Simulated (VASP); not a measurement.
Input of a VASP 6.6.1 run:

INCAR

```
  PREC = Accurate
  ENCUT = 520
  EDIFF = 1E-6
  ISMEAR = -1
  SIGMA = 0.1
  LREAL = False
  LASPH = True
  NELM = 100
  ALGO = Fast
  ISIF = 2
  LWAVE = False
  LCHARG = False
  GGA = PE
  NBANDS = 39
```

File KPOINTS:

```
regular mesh
0
Gamma
  8 8 8
```

POSCAR

```
SrSn3Pd
1.0
    0.0000000000      4.7427220000      0.0000000000
    4.7427220000      0.0000000000      0.0000000000
    2.3713610000      2.3713610000     -5.5595790000
Sr Pd Sn
1 1 3
Direct
    0.0000000000      0.0000000000      0.0000000000
    0.6420000000      0.6420000000      0.7160000000
    0.7450000000      0.2450000000      0.5100000000
    0.2450000000      0.7450000000      0.5100000000
    0.4090000000      0.4090000000      0.1820000000
```

Potentials or basis: VASP PAW PBE potentials, release 64 (Sr_sv, Pd, Sn_d).

The run is started by

```console
$ cat potpaw_PBE.64/Sr_sv/POTCAR potpaw_PBE.64/Pd/POTCAR potpaw_PBE.64/Sn_d/POTCAR > POTCAR
$ mpirun -np 1 vasp_std > vasp.out
```

Q: Predict the pressure.

A: 5.6 GPa.

Q: Predict the largest force.

A: 0.380 eV/Å.

Stress tensor (GPa, compression positive):
```
5.85 0.00 0.00
0.00 5.85 0.00
0.00 0.00 5.08
```

Timing: the PBE single point behind this (5 atoms in its input) took 8.6 min on one MPI rank of Intel Xeon Platinum 8259CL (Skylake/Cascade Lake). The host was shared with other jobs.
